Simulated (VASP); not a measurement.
# SrO in VASP: notebook, part 2 of 2

VASP 6.6.1. Earlier steps stand in the parts before.

**3. Single point, PBE+D3(BJ)**

INCAR

```
SYSTEM = Sr2NO2
PREC = Accurate
ENCUT = 520
EDIFF = 1E-6
ISMEAR = 1
SIGMA = 0.1
LREAL = .FALSE.
LASPH = .TRUE.
NELM = 100
ALGO = Normal
ISIF = 2
LWAVE = .FALSE.
LCHARG = .FALSE.
LDIPOL = .TRUE.
IDIPOL = 3
DIPOL = 0.5 0.5 0.475
GGA = PE
IVDW = 12
NBANDS = 26
```

KPOINTS

```
regular mesh
0
G
  4 4 1
  0 0 0
```

POSCAR

```
Sr2NO2
1.0
    3.6292962651      0.0000000000      0.0000000000
    0.0000000000      3.6292962651      0.0000000000
    0.0000000000      0.0000000000     19.5663000000
Sr O N
2 2 1
Direct
    0.5000000000      0.5000000000      0.3705350526
    1.0000000000      1.0000000000      0.5016942396
    0.0000000000      0.0000000000      0.3705350526
    0.5000000000      0.5000000000      0.5016942396
    1.0000000000      1.0000000000      0.6294649474
```

Potentials or basis: VASP PAW PBE potentials, release 64 (Sr_sv, O, N).

On the command line:

```console
cat potpaw_PBE.64/Sr_sv/POTCAR potpaw_PBE.64/O/POTCAR potpaw_PBE.64/N/POTCAR > POTCAR
mpirun -np 1 vasp_std > vasp.out
```

OUTCAR:

```text
SYSTEM = Sr2NO2
   PREC = Accurate
   ENCUT = 520
   EDIFF = 1E-6
   ISMEAR = 1
   LREAL = .FALSE.
   LASPH = .TRUE.
   NELM = 100
   ISIF = 2
   GGA = PE
   IVDW = 12
 IVDW          = 12

 ion  position               nearest neighbor table
   1  0.500  0.500  0.371-   3 2.57   3 2.57   3 2.57   3 2.57   4 2.57   2 3.63   2 3.63   2 3.63
                             2 3.63
   2  0.000  0.000  0.502-   5 2.50   4 2.57   4 2.57   4 2.57   4 2.57   3 2.57   1 3.63   1 3.63
                             1 3.63   1 3.63
   3  0.000  0.000  0.371-   1 2.57   1 2.57   1 2.57   1 2.57   2 2.57
   4  0.500  0.500  0.502-   2 2.57   2 2.57   2 2.57   2 2.57   1 2.57
   5  0.000  0.000  0.629-   2 2.50

  LATTYP: Found a simple tetragonal cell.
 ALAT       =     3.6292962651
 C/A-ratio  =     5.3912104636

  Lattice vectors:

 A1 = (   3.6292962651,   0.0000000000,   0.0000000000)
 A2 = (   0.0000000000,   3.6292962651,   0.0000000000)
 A3 = (   0.0000000000,   0.0000000000,  19.5663000000)

Analysis of symmetry for initial positions (statically):
=====================================================================
 Subroutine PRICEL returns:
 Original cell was already a primitive cell.

 Routine SETGRP: Setting up the symmetry group for a
 simple tetragonal supercell.

[... 169 lines left out ...]
      2     -35.5845      2.00000
      3     -19.2653      2.00000
      4     -18.9575      2.00000
      5     -18.3762      2.00000
      6     -18.3762      2.00000
[... 163 lines left out ...]
     25       3.6416      0.00000
     26       4.1644      0.00000

------------------------ aborting loop because EDIFF is reached ----------------------------------------

 vacuum level on the upper side and lower side of the slab       (xc-potential included)         2.073        -2.186

 Edisp (eV)   -0.63731

 E8    (eV) :    -0.3062

  FORCE on cell =-STRESS in cart. coord.  units (eV):
  Direction    XX          YY          ZZ          XY          YZ          ZX
  --------------------------------------------------------------------------------------
  -------------------------------------------------------------------------------------
  Total      -2.37682    -2.37682     0.70101     0.00000     0.00000     0.00000
  in kB     -14.77589   -14.77589     4.35795     0.00000     0.00000     0.00000
  external pressure =       -8.40 kB  Pullay stress =        0.00 kB

 VOLUME and BASIS-vectors are now :
 -----------------------------------------------------------------------------
  energy-cutoff  :      520.00
  volume of cell :      257.72
      direct lattice vectors                 reciprocal lattice vectors
     3.629296265  0.000000000  0.000000000     0.275535511  0.000000000  0.000000000
     0.000000000  3.629296265  0.000000000     0.000000000  0.275535511  0.000000000
     0.000000000  0.000000000 19.566300000     0.000000000  0.000000000  0.051108283

 POSITION                                       TOTAL-FORCE (eV/Angst)
 -----------------------------------------------------------------------------------
      1.81465      1.81465      7.25000         0.000000     -0.000000      0.006851
      0.00000      0.00000      9.81630         0.000000     -0.000000      0.716014
      0.00000      0.00000      7.25000         0.000000      0.000000      0.140165
      1.81465      1.81465      9.81630         0.000000      0.000000     -1.304145
      0.00000      0.00000     12.31630         0.000000     -0.000000      0.441114
 -----------------------------------------------------------------------------------
    total drift:                                0.000000      0.000000     -0.000088

  FREE ENERGIE OF THE ION-ELECTRON SYSTEM (eV)
  ---------------------------------------------------
  free  energy   TOTEN  =       -24.9297997826 eV

  energy  without entropy=      -24.9040356902  energy(sigma->0) =      -24.92121175

 vacuum level on the upper side and lower side of the slab         4.430        -0.037
```

stdout:

```text
POSCAR found type information on POSCAR SrO N
 POSCAR found :  3 types and       5 ions
 scaLAPACK will be used
 LDA part: xc-table for (Slater+PW92), standard interpolation
 POSCAR, INCAR and KPOINTS ok, starting setup
 FFT: planning ... GRIDC
 FFT: planning ... GRID_SOFT
 FFT: planning ... GRID
 WAVECAR not read
 entering main loop
```

Run time: 1.8 min. Hardware: 1 thread of Intel Xeon Platinum 8259CL at 2.50GHz (Skylake/Cascade Lake), shared host; peak memory 0.36 GiB.

Results:

* Free energy: -24.9298 eV
* Largest force: 1.304 eV/Å
* Band gap on the k mesh: none (metal or under the smearing width)
* Dispersion energy per atom: -0.127 eV

Forces on the atoms (eV/Å):
```
Sr   0.000  0.000  0.007
Sr   0.000  0.000  0.716
O    0.000  0.000  0.140
O    0.000  0.000 -1.304
N    0.000  0.000  0.441
```

Levels at points of the mesh, in eV from the Fermi level:
```tsv
k point	band 15	band 16	band 17	band 18	band 19	band 20	band 21	band 22
(0.00, 0.00, 0.00)	-0.38	-0.12	-0.04	-0.04	0.33	0.33	2.35	3.60
(0.50, 0.00, 0.00)	-1.11	-1.07	-0.99	-0.19	-0.03	0.40	4.59	5.03
(0.50, 0.50, 0.00)	-0.47	-0.47	-0.44	-0.15	-0.15	0.10	4.18	4.18
```

Caveat: the k mesh is coarse (spacing up to 0.43 Å⁻¹), so the values aren't converged; an odd number of electrons without spin polarisation forces a metal; a magnetic or distorted state may lie lower.
